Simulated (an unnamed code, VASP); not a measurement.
# Cross-check of Cu2O (Cuprite) between VASP and the unnamed code, part 2 of 2

One calculation is typed for both programs; each brings its own data sets. How far apart do they land? The cell is taken from a series of runs on this material, whose earlier steps may have relaxed, scaled, displaced or heated it; both programs get it as it stands.

VASP 6.6.1 and the unnamed code.

So far: Starting point; the unnamed code: relaxation of cell and atoms, LDA, pair 1.

### Step 3. VASP: relaxation of cell and atoms, LDA, pair 1

Level of this step: LDA, no spin polarisation; plane waves and PAW (O, Cu) (VASP).

The same cell, functional (in two slightly different forms) and mesh now go to VASP, with its own data sets.

Lines of VASP's logs that name or quote its potential files are left out.

INCAR reads:

```
SYSTEM = Cu2O
PREC = Accurate
ENCUT = 600
EDIFF = 1E-07
NELM = 120
ISMEAR = 0
SIGMA = 0.01
LREAL = .FALSE.
ALGO = Normal
GGA = CA
NBANDS = 34
LASPH = .TRUE.
LORBIT = 11
LWAVE = .FALSE.
LCHARG = .FALSE.
ISIF = 3
IBRION = 2
NSW = 80
EDIFFG = -0.005
GGA_COMPAT = .FALSE.
NELMIN = 4
EFERMI = MIDGAP
KPAR = 2
```

POSCAR reads:

```
Cu2O
1.0
    4.1647950000      0.0000000000      0.0000000000
    0.0000000000      4.1647950000      0.0000000000
    0.0000000000      0.0000000000      4.1647950000
O Cu
2 4
Direct
    0.0000000000      0.0000000000      0.0000000000
    0.5000001201      0.5000001201      0.5000001201
    0.2500000600      0.2500000600      0.2500000600
    0.2500000600      0.7499999400      0.7499999400
    0.7499999400      0.7499999400      0.2500000600
    0.7499999400      0.2500000600      0.7499999400
```

KPOINTS reads:

```
Automatic mesh
0
Gamma
8 8 8
0 0 0
```

The projector-augmented-wave data sets are O and Cu (LDA family, release 64).

Started as:

```bash
$ mpirun -np 2 vasp_std
```

Numbers of over 12 decimals in the logs are rounded to 6 here.

The program printed:

```text
[banner, memory and clock lines left out]
running    2 mpi-ranks, on    1 nodes
 distrk:  each k-point on    1 cores,    2 groups
 distr:  one band on    1 cores,    1 groups

 POSCAR found type information on POSCAR O Cu
 POSCAR found :  2 types and       6 ions
 LDA part: xc-table for (Slater(with rela. corr.)+CA(PZ))
 , standard interpolation
 POSCAR, INCAR and KPOINTS ok, starting setup
 FFT: planning ... GRIDC
 FFT: planning ... GRID_SOFT
 FFT: planning ... GRID
 WAVECAR not read
 entering main loop
       N       E                     dE             d eps       ncg     rms          rms(c)
DAV:   1     0.563442240467E+03    0.56344E+03   -0.27842E+04  2388   0.302E+03
DAV:   2     0.654142029436E+02   -0.49803E+03   -0.48305E+03  2390   0.517E+02
DAV:   3    -0.313195929606E+02   -0.96734E+02   -0.92785E+02  3182   0.248E+02
DAV:   4    -0.388011303802E+02   -0.74815E+01   -0.73375E+01  3628   0.755E+01
DAV:   5    -0.389072787163E+02   -0.10615E+00   -0.10585E+00  3370   0.115E+01    0.190E+01
DAV:   6    -0.359241462896E+02    0.29831E+01   -0.64053E+01  3156   0.160E+02    0.123E+01
DAV:   7    -0.325775815013E+02    0.33466E+01   -0.15753E+01  3092   0.991E+01    0.319E+00
DAV:   8    -0.326511361055E+02   -0.73555E-01   -0.18116E+00  3336   0.903E+00    0.164E+00
DAV:   9    -0.326066268858E+02    0.44509E-01   -0.80243E-02  3376   0.432E+00    0.648E-01
DAV:  10    -0.326004045923E+02    0.62223E-02   -0.40735E-02  3246   0.352E+00    0.273E-01
DAV:  11    -0.325989820871E+02    0.14225E-02   -0.78380E-03  3830   0.108E+00    0.665E-02
DAV:  12    -0.325989170278E+02    0.65059E-04   -0.87942E-04  3240   0.318E-01    0.231E-02
DAV:  13    -0.325989253796E+02   -0.83518E-05   -0.15592E-04  3172   0.179E-01    0.129E-02
DAV:  14    -0.325989226181E+02    0.27615E-05   -0.18825E-05  3290   0.988E-02    0.402E-03
DAV:  15    -0.325989224459E+02    0.17218E-06   -0.12625E-06  3458   0.154E-02    0.230E-03
DAV:  16    -0.325989223789E+02    0.66987E-07   -0.24912E-07  1928   0.404E-03
   1 F= -.32598922E+02 E0= -.32598922E+02  d E =-.325989E+02
 curvature:   0.00 expect dE= 0.000E+00 dE for cont linesearch  0.000E+00
 trial: gam= 0.00000 g(F)=  0.390E-41 g(S)=  0.925E-02 ort = 0.000E+00 (trialstep = 0.100E+01)
 search vector abs. value=  0.925E-02
 bond charge predicted
       N       E                     dE             d eps       ncg     rms          rms(c)
DAV:   1    -0.328362922331E+02   -0.23737E+00   -0.38347E+00  2752   0.344E+01    0.389E+00
DAV:   2    -0.326832322969E+02    0.15306E+00   -0.21550E+00  2800   0.286E+01    0.163E+00
DAV:   3    -0.326089808737E+02    0.74251E-01   -0.40049E-01  2842   0.141E+01    0.675E-01
DAV:   4    -0.326032641297E+02    0.57167E-02   -0.89190E-03  3552   0.181E+00    0.350E-01
DAV:   5    -0.326010543193E+02    0.22098E-02   -0.44363E-03  4076   0.138E+00    0.128E-01
DAV:   6    -0.326007320252E+02    0.32229E-03   -0.15658E-03  3780   0.503E-01    0.220E-02
DAV:   7    -0.326007418119E+02   -0.97867E-05   -0.15166E-04  3118   0.815E-02    0.102E-02
DAV:   8    -0.326007417030E+02    0.10895E-06   -0.44029E-06  3352   0.268E-02    0.178E-03
DAV:   9    -0.326007417363E+02   -0.33348E-07   -0.19245E-07  1702   0.950E-03
   2 F= -.32600742E+02 E0= -.32600742E+02  d E =-.181936E-02
 trial-energy change:   -0.001819  1 .order   -0.001786   -0.009252    0.005680
 step:   0.6227(harm=  0.6196)  dis= 0.00000  next Energy=   -32.601811 (dE=-0.289E-02)
 bond charge predicted
       N       E                     dE             d eps       ncg     rms          rms(c)
DAV:   1    -0.326358462197E+02   -0.35105E-01   -0.54095E-01  2772   0.127E+01    0.150E+00
DAV:   2    -0.326152549307E+02    0.20591E-01   -0.32768E-01  2792   0.112E+01    0.669E-01
DAV:   3    -0.326028401170E+02    0.12415E-01   -0.62743E-02  2824   0.570E+00    0.241E-01
DAV:   4    -0.326021379618E+02    0.70216E-03   -0.15235E-03  3658   0.594E-01    0.132E-01
DAV:   5    -0.326018708502E+02    0.26711E-03   -0.84784E-04  4034   0.579E-01    0.626E-02
DAV:   6    -0.326017914395E+02    0.79411E-04   -0.32516E-04  3754   0.247E-01    0.112E-02
DAV:   7    -0.326017930327E+02   -0.15932E-05   -0.36873E-05  3156   0.390E-02    0.353E-03
DAV:   8    -0.326017930471E+02   -0.14436E-07   -0.11614E-06  2840   0.905E-03    0.986E-04
DAV:   9    -0.326017930352E+02    0.11936E-07   -0.67475E-08  1286   0.409E-03
   3 F= -.32601793E+02 E0= -.32601793E+02  d E =-.287066E-02
 curvature:  -0.31 expect dE=-0.764E-10 dE for cont linesearch -0.764E-10
 trial: gam=-0.00016 g(F)=  0.130E-40 g(S)=  0.247E-09 ort = 0.151E-05 (trialstep = 0.925E+00)
 search vector abs. value=  0.100E-09
 reached required accuracy - stopping structural energy minimisation
```

Parts of OUTCAR (step 3):

```text
ion  position               nearest neighbor table
   1  0.000  0.000  0.000-   3 1.80   4 1.80   5 1.80   6 1.80
   2  0.500  0.500  0.500-   4 1.80   5 1.80   6 1.80   3 1.80
   3  0.250  0.250  0.250-   1 1.80   2 1.80
   4  0.250  0.750  0.750-   2 1.80   1 1.80
   5  0.750  0.750  0.250-   2 1.80   1 1.80
   6  0.750  0.250  0.750-   2 1.80   1 1.80

  LATTYP: Found a simple cubic cell.
 ALAT       =     4.1647950000

 Subroutine GETGRP returns: Found 48 space group operations
 (whereof 24 operations were pure point group operations)

The static configuration has the point symmetry T_d .
 The point group associated with its full space group is O_h .

 Found     35 irreducible k-points:

   k-points           NKPTS =     35   k-points in BZ     NKDIM =     35   number of bands    NBANDS=     34

   dimension x,y,z NGX =    36 NGY =   36 NGZ =   36
   dimension x,y,z NGXF=    72 NGYF=   72 NGZF=   72

   ENCUT  =  600.0 eV  44.10 Ry    6.64 a.u.   8.32  8.32  8.32*2*pi/ulx,y,z

   NELECT =      56.0000    total number of electrons

 k-points in reciprocal lattice and weights: Automatic mesh
   0.00000000  0.00000000  0.00000000       0.002
   0.12500000  0.00000000  0.00000000       0.012
   0.25000000  0.00000000  0.00000000       0.012
   0.37500000  0.00000000  0.00000000       0.012
   0.50000000  0.00000000  0.00000000       0.006
   0.12500000  0.12500000  0.00000000       0.023
   0.25000000  0.12500000  0.00000000       0.047
   0.37500000  0.12500000  0.00000000       0.047
   0.50000000  0.12500000  0.00000000       0.023
[...]
0.50000000  0.50000000  0.37500000       0.012
   0.50000000  0.50000000  0.50000000       0.002

 average (electrostatic) potential at core
       1 -72.7040       2 -72.7041       3 -66.5265       4 -66.5265       5 -66.5265
       6 -66.5265

 E-fermi :   5.4746

 k-point     1 :       0.0000    0.0000    0.0000
  band No.  band energies     occupation
    ...
     24       3.4088      2.00000
     25       3.4088      2.00000
     26       5.1278      2.00000
     27       5.1278      2.00000
     28       5.1278      2.00000
     29       5.8214      0.00000
     30       6.1627      0.00000
     31       6.1627      0.00000
     32      13.3891      0.00000
     33      13.3891      0.00000
    ...

 k-point     2 :       0.1250    0.0000    0.0000
  band No.  band energies     occupation
    ...
     24       3.3930      2.00000
     25       3.3930      2.00000
     26       4.4391      2.00000
     27       5.0847      2.00000
     28       5.0848      2.00000
     29       5.9610      0.00000
     30       6.4387      0.00000
     31       6.9063      0.00000
     32      13.0454      0.00000
     33      13.3011      0.00000
    ...

 k-point     3 :       0.2500    0.0000    0.0000
  band No.  band energies     occupation
    ...
     24       3.4336      2.00000
     25       3.4336      2.00000
     26       3.6019      2.00000
     27       4.9609      2.00000
     28       4.9609      2.00000
     29       6.3580      0.00000
     30       7.1497      0.00000
     31       7.7542      0.00000
     32      12.2060      0.00000
     33      12.7716      0.00000
    ...

  Total        0.0001011      0.0001011      0.0001011      0.0000000      0.0000000     -0.0000000
  in kB        0.0022216      0.0022216      0.0022216      0.0000000      0.0000000     -0.0000000
  external PRESSURE =       0.0022216 kB  Pullay stress =       0.0000000 kB

  energy-cutoff  :      600.00
  volume of cell :       72.91
      direct lattice vectors                 reciprocal lattice vectors
     4.177710513 -0.000000000  0.000000000     0.239365556 -0.000000000 -0.000000000
     0.000000000  4.177710513 -0.000000000     0.000000000  0.239365556 -0.000000000
     0.000000000  0.000000000  4.177710513    -0.000000000  0.000000000  0.239365556

 POSITION                                       TOTAL-FORCE (eV/Angst)
 -----------------------------------------------------------------------------------
      0.00000      0.00000      0.00000         0.000000     -0.000000      0.000000
      2.08886      2.08886      2.08886        -0.000000      0.000000     -0.000000
      1.04443      1.04443      1.04443        -0.000000     -0.000000      0.000000
      1.04443      3.13328      3.13328         0.000000      0.000000      0.000000
      3.13328      3.13328      1.04443         0.000000     -0.000000      0.000000
      3.13328      1.04443      3.13328        -0.000000      0.000000     -0.000000
 -----------------------------------------------------------------------------------
    total drift:                               -0.000556     -0.000556     -0.000556

  FREE ENERGIE OF THE ION-ELECTRON SYSTEM (eV)
  ---------------------------------------------------
  free  energy   TOTEN  =       -32.6017930352 eV

  energy  without entropy=      -32.6017930352  energy(sigma->0) =      -32.60179304

 reached required accuracy - stopping structural energy minimisation

 total charge
# of ion       s       p       d       tot
------------------------------------------
    1        1.528   3.502   0.000   5.031
    2        1.528   3.502   0.000   5.031
    3        0.452   0.371   9.236  10.059
    4        0.452   0.371   9.236  10.059
    5        0.452   0.371   9.236  10.059
    6        0.452   0.371   9.236  10.059
--------------------------------------------------
tot          4.864   8.490  36.943  50.297

[... 3 further parts left out ...]
```

CONTCAR:

```
Cu2O
   1.00000000000000
     4.1777105126404273   -0.0000000000000000    0.0000000000000000
     0.0000000000000000    4.1777105126404273   -0.0000000000000000
     0.0000000000000000    0.0000000000000000    4.1777105126404273
  O               Cu
     2     4
Direct
     0.0000000000000000    0.0000000000000000    0.0000000000000000
     0.5000001200999975    0.5000001200999975    0.5000001200999975
     0.2500000599999979    0.2500000599999979    0.2500000599999979
     0.2500000599999979    0.7499999400000021    0.7499999400000021
     0.7499999400000021    0.7499999400000021    0.2500000599999979
     0.7499999400000021    0.2500000599999979    0.7499999400000021
```

This run has no spin polarisation, so a moment on Cu, if there is one, isn't seen.

### Step 4. Differences

Known differences besides the potentials themselves: the two LDA forms differ slightly; fixed occupations in the unnamed code, narrow Gaussian smearing in VASP; the data sets hold 88 valence electrons in the unnamed code (on its PAW soft_1 files) and 56 in VASP; the cutoff is 420 eV in the unnamed code and 600 eV in VASP; VASP's log shows a relativistic correction to its local exchange, the unnamed code's none; the unnamed code adds a Pulay correction to the stress that steers its cell, VASP none. Total energies have different zeros and are not compared.

Compared:

```
                                         quantity  unnamed  VASP  difference
                                      volume (Å³)   72.24  72.91     -0.92 %
edge a after relaxation, in the typed setting (Å)   4.165  4.178     -0.31 %
```

### Step 5. The unnamed code: relaxation of cell and atoms, LDA, pair 2

The relaxed volume is the usual yardstick between codes: in a stiff, nearly cubic crystal its relative difference is about their pressure difference at one cell divided by the bulk modulus.

The cell is taken from a series of runs on this material, whose earlier steps may have relaxed, scaled, displaced or heated it; both programs get it as it stands.

input.yaml reads:

```yaml
crystal:
  lattice:
    - [4.1667523629, 0.0, 0.0]
    - [0.0, 4.1667523629, 0.0]
    - [0.0, 0.0, 4.1667523629]
  atoms:
    - { symbol: O, position: [0.0, 0.0, 0.0] }
    - { symbol: O, position: [0.5, 0.5, 0.5] }
    - { symbol: Cu, position: [0.25, 0.25, 0.25] }
    - { symbol: Cu, position: [0.25, 0.75, 0.75] }
    - { symbol: Cu, position: [0.75, 0.75, 0.25] }
    - { symbol: Cu, position: [0.75, 0.25, 0.75] }
kpoints:
  mp_grid: { grid: [8, 8, 8] }
hamiltonian:
  xc: lda
  pseudopotentials: { kind: paw, paw: { folder: soft_1 }, xc_functional: pbe }
scf:
  occupations: { method: gaussian, width: 0.02 }
output:
  forces: true
  stress: true
  eigenvalues: true
  write_density: true
  write_potential: true
  elf: true
  volumetric_format: npy
relax:
  adjacent_minimum: "off"
  f_tol: 0.005
  max_steps: 80
  cell: { stress_tol: 0.05 }
```

Started as:

```bash
$ dft run input.yaml --threads 8 --pin off --max-ram 16384MiB --backend cpu --events-out ev --progress --plain --runs-dir out
```

The program printed:

```text
[...]
Crystal: 6 atoms, lattice volume = 72.342 Å³
Basis set: ecut = 420 eV, 1365 PW (Γ)
Bands: 53, of which v1, the nominal top of the filled ones, is band 44 counted from 1 (43 counted from 0)
Symmetry: 48 space group operations
[...]
k-points: 35 of 512
[...]
--- Relaxed structure (3 steps of the walk, 3 accepted, 1 SCFs on fresh bases) ---
[...]
cell:  # Å, volume = 72.2405 Å³
    - [4.164795, 0, 0]
    - [0, 4.164795, 0]
    - [0, 0, 4.164795]
  atoms:
    - { symbol: O, position: [0, 0, 0] }
    - { symbol: O, position: [0.5, 0.5, 0.5] }
    - { symbol: Cu, position: [0.25, 0.25, 0.25] }
    - { symbol: Cu, position: [0.25, 0.75, 0.75] }
    - { symbol: Cu, position: [0.75, 0.75, 0.25] }
    - { symbol: Cu, position: [0.75, 0.25, 0.75] }
[key lines of the parts left out:]
SCF converged after 6 iterations
Free energy (F): -27330.645713 eV
Fermi energy:    11.823242 eV
P = ⅓ Tr σ = -0.0040 GPa (-0.040 kbar)
```

Wall time 4.4 s (8 threads of AMD EPYC 7B13 (Zen 3), shared host); peak memory 0.59 GiB.

### Step 6. VASP: relaxation of cell and atoms, LDA, pair 2

The same cell, functional (in two slightly different forms), mesh and smearing now go to VASP, with its own data sets.

Changes to INCAR since step 3:

```diff
@@ -6,3 +6,3 @@
 ISMEAR = 0
-SIGMA = 0.01
+SIGMA = 0.02
 LREAL = .FALSE.
```

POSCAR reads:

```
Cu2O
1.0
    4.1667520000      0.0000000000      0.0000000000
    0.0000000000      4.1667520000      0.0000000000
    0.0000000000      0.0000000000      4.1667520000
O Cu
2 4
Direct
    0.0000000000      0.0000000000      0.0000000000
    0.5000000000      0.5000000000      0.5000000000
    0.2500000000      0.2500000000      0.2500000000
    0.2500000000      0.7500000000      0.7500000000
    0.7500000000      0.7500000000      0.2500000000
    0.7500000000      0.2500000000      0.7500000000
```

KPOINTS is that of step 3.

Started as:

```bash
$ mpirun -np 2 vasp_std
```

The program printed:

```text
[... set-up lines as in an earlier step ...]
 entering main loop
       N       E                     dE             d eps       ncg     rms          rms(c)
DAV:   1     0.561430279469E+03    0.56143E+03   -0.27800E+04  2380   0.299E+03
DAV:   2     0.638200727698E+02   -0.49761E+03   -0.48194E+03  2398   0.516E+02
DAV:   3    -0.316152993565E+02   -0.95435E+02   -0.91886E+02  3162   0.250E+02
DAV:   4    -0.388018482525E+02   -0.71865E+01   -0.70536E+01  3602   0.740E+01
[...]
DAV:  14    -0.325998927328E+02    0.25781E-05   -0.17518E-05  3174   0.953E-02    0.350E-03
DAV:  15    -0.325998926090E+02    0.12384E-06   -0.10807E-06  3330   0.147E-02    0.197E-03
DAV:  16    -0.325998925596E+02    0.49365E-07   -0.19890E-07  1672   0.378E-03
   1 F= -.32599893E+02 E0= -.32599893E+02  d E =-.325999E+02
[...]
N       E                     dE             d eps       ncg     rms          rms(c)
DAV:   1    -0.327698530158E+02   -0.16996E+00   -0.27380E+00  2754   0.290E+01    0.330E+00
[...]
DAV:   9    -0.326011990549E+02   -0.22763E-07   -0.11789E-07  1574   0.733E-03
   2 F= -.32601199E+02 E0= -.32601199E+02  d E =-.130650E-02
 trial-energy change:   -0.001306  1 .order   -0.001278   -0.006606    0.004050
 step:   0.6237(harm=  0.6199)  dis= 0.00000  next Energy=   -32.601959 (dE=-0.207E-02)
[...]
N       E                     dE             d eps       ncg     rms          rms(c)
DAV:   1    -0.326261422766E+02   -0.24943E-01   -0.38477E-01  2762   0.107E+01    0.127E+00
DAV:   2    -0.326114613117E+02    0.14681E-01   -0.23227E-01  2780   0.941E+00    0.562E-01
DAV:   3    -0.326026966396E+02    0.87647E-02   -0.44417E-02  2822   0.479E+00    0.203E-01
DAV:   4    -0.326021928802E+02    0.50376E-03   -0.10673E-03  3656   0.504E-01    0.111E-01
DAV:   5    -0.326020012916E+02    0.19159E-03   -0.59224E-04  4050   0.485E-01    0.521E-02
DAV:   6    -0.326019463259E+02    0.54966E-04   -0.22670E-04  3772   0.205E-01    0.925E-03
DAV:   7    -0.326019474674E+02   -0.11415E-05   -0.25513E-05  3132   0.324E-02    0.297E-03
DAV:   8    -0.326019474751E+02   -0.76870E-08   -0.76924E-07  2636   0.755E-03
   3 F= -.32601947E+02 E0= -.32601947E+02  d E =-.205492E-02
[...]
reached required accuracy - stopping structural energy minimisation
```

Hardware: 2 MPI ranks of Intel Xeon Platinum 8375C at 2.90GHz (Ice Lake), shared host.

OUTCAR, selected parts (step 6):

```text
  Total       -0.0086341     -0.0086341     -0.0086341     -0.0000000      0.0000000     -0.0000000
  in kB       -0.1897230     -0.1897230     -0.1897230     -0.0000000      0.0000000     -0.0000000
  external PRESSURE =      -0.1897230 kB  Pullay stress =       0.0000000 kB

 POSITION                                       TOTAL-FORCE (eV/Angst)
 -----------------------------------------------------------------------------------
      0.00000      0.00000      0.00000        -0.000000      0.000000     -0.000000
      2.08884      2.08884      2.08884        -0.000000      0.000000      0.000000
      1.04442      1.04442      1.04442        -0.000000      0.000000     -0.000000
      1.04442      3.13327      3.13327        -0.000000      0.000000     -0.000000
      3.13327      3.13327      1.04442         0.000000     -0.000000      0.000000
      3.13327      1.04442      3.13327        -0.000000     -0.000000      0.000000
 -----------------------------------------------------------------------------------
    total drift:                                0.000000      0.000000      0.000000

  FREE ENERGIE OF THE ION-ELECTRON SYSTEM (eV)
  ---------------------------------------------------
  free  energy   TOTEN  =       -32.6019474751 eV

  energy  without entropy=      -32.6019474751  energy(sigma->0) =      -32.60194748

[... 2 parts as in an earlier step ...]

[... 2 further parts left out ...]
[key lines of the parts left out:]
E-fermi :   5.4748
```

### Step 7. Differences

What differs besides the data sets and the points named for the pairs above, as far as they apply: the data sets hold 88 valence electrons in the unnamed code (on its PAW soft_1 files) and 56 in VASP. Total energies have different zeros and are not compared.

The two programs side by side:

```
                                         quantity  unnamed  VASP  difference
                                      volume (Å³)   72.24  72.91     -0.92 %
edge a after relaxation, in the typed setting (Å)   4.165  4.178     -0.31 %
```

### Step 8. Results

| Quantity | Value |
| --- | --- |
| difference in volume (relaxation of cell and atoms, LDA, pair 1) | -0.92 % |
| difference in volume (relaxation of cell and atoms, LDA, pair 2) | -0.92 % |

What this shows: The difference in volume is -0.92 % (relaxation of cell and atoms, LDA, pair 1), within the 1.2 % picked in this series as the mark of a large difference, as far as the stopping tolerances let one tell. The data sets hold unlike numbers of valence electrons (88 in the unnamed code and 56 in VASP), so part of the differences may come from the potentials. Such differences can come from data sets, numerical settings and the points named under the comparisons, not from the functional's error against experiment.

[Lines on the potential files, build, host, timing and source positions are cut from VASP's logs without a mark.]

[Logs are printed without paths, hosts, clocks, repeated set-up lines and the standing remarks that a program may print on its own settings, such as how far it seeks lower states.]

[Hosts, paths, dates, database ids (printed as entryN), source tags and the programs' standing remarks are cut or masked in the printed files.]

[VASP runs that did not converge can be left out without a line of their own.]
